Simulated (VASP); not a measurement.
# Li₂S: G0W0 on PBE, by tags set and frequency points

Li₂S, Fm-3m (no. 225), 3 atoms in the cell. PBE, GW; PAW potentials S_GW, Li_GW (PBE set).

| Tags set | Frequency points | Quasiparticle gap on the mesh (eV) | Gap of the starting point on the mesh (eV) | Quasiparticle gap at the zone centre (eV) | Starting gap at the zone centre (eV) | Correction of the gap between the band edges on the mesh (eV) | Time (s) |
|---|---|---|---|---|---|---|---|
| NOMEGA = 48, OMEGAMAX left out | 48 | 5.81 | 4.12 | 5.98 | 4.28 | 1.69 | 25 |
| NOMEGA = 48, OMEGAMAX = 30 | 48 | 5.85 | 4.12 | 6.02 | 4.28 | 1.73 | 22 |
| NOMEGA = 96, OMEGAMAX left out | 96 | 5.83 | 4.12 | 6.01 | 4.28 | 1.71 | 24 |
| NOMEGA = 96, OMEGAMAX = 30 | 96 | 5.83 | 4.12 | 5.99 | 4.28 | 1.71 | 24 |
| NOMEGA = 96, OMEGAMAX = 20 | 96 | 5.83 | 4.12 | 6.00 | 4.28 | 1.71 | 26 |
| NOMEGA = 96, OMEGAMAX = 60 | 96 | 5.85 | 4.12 | 6.02 | 4.28 | 1.73 | 23 |
| NOMEGA = 200, OMEGAMAX left out | 200 | 5.85 | 4.12 | 5.99 | 4.28 | 1.73 | 28 |
| NOMEGA = 200, OMEGAMAX = 30 | 200 | 5.83 | 4.12 | 5.99 | 4.28 | 1.71 | 27 |

Limits: band edges that lie off the 3 × 3 × 3 mesh are missed.

## Input of the first row

INCAR.step1:
```
PREC     = Accurate       # precision mode
ENCUT    = 300            # plane-wave cutoff, eV
ISMEAR   = 0              # smearing method
SIGMA    = 0.05           # smearing width, eV
LASPH    = True           # aspherical terms in the spheres
LREAL    = False          # projectors in reciprocal space
GGA      = PE             # functional
ALGO     = Normal         # electronic algorithm
EDIFF    = 1E-8           # SCF threshold, eV
NELM     = 150            # most SCF steps
LWAVE    = True           # write WAVECAR
LCHARG   = False          # write CHGCAR
KPAR     = 4             
```

INCAR.step2, as INCAR.step1 but for:
```
- ALGO = Normal
- NELM = 150
+ ALGO = Exact
+ NELM = 1
+ ISTART = 1
+ NBANDS = 212
+ LOPTICS = True
```

INCAR.step3, as INCAR.step2 but for:
```
- ALGO = Exact
- NELM = 1
- EDIFF = 1E-8
- LWAVE = True
- LOPTICS = True
+ ALGO = EVGW0
+ NBANDSGW = 8
+ ENCUTGW = 160
+ NOMEGA = 48
+ PRECFOCK = Fast
+ LWAVE = False
+ NELMGW = 1
```

KPOINTS:
```
k-points
0
Gamma
  3 3 3
```

POSCAR:
```
Li2S
1.0
    0.0000000000      2.8445000000      2.8445000000
    2.8445000000      0.0000000000      2.8445000000
    2.8445000000      2.8445000000      0.0000000000
S Li
1 2
Direct
    0.0000000000      0.0000000000      0.0000000000
    0.7500000000      0.7500000000      0.7500000000
    0.2500000000      0.2500000000      0.2500000000
```

Commands (each step's output is kept before the next begins):
```
cat potpaw_PBE.64/S_GW/POTCAR potpaw_PBE.64/Li_GW/POTCAR > POTCAR
cp INCAR.step1 INCAR
mpirun -np 4 vasp_std > vasp.out
cp INCAR.step2 INCAR
mpirun -np 4 vasp_std > vasp.out
cp INCAR.step3 INCAR
mpirun -np 4 vasp_std > vasp.out
```

Changes of the last row against the first:
```
(step 3)
- NOMEGA = 48
+ NOMEGA = 200
+ OMEGAMAX = 30
```

VASP 6.6.1 took 25 s on 4 cores (Intel Xeon Platinum 8259CL @ 2.50GHz (Skylake/Cascade Lake)), a shared host.
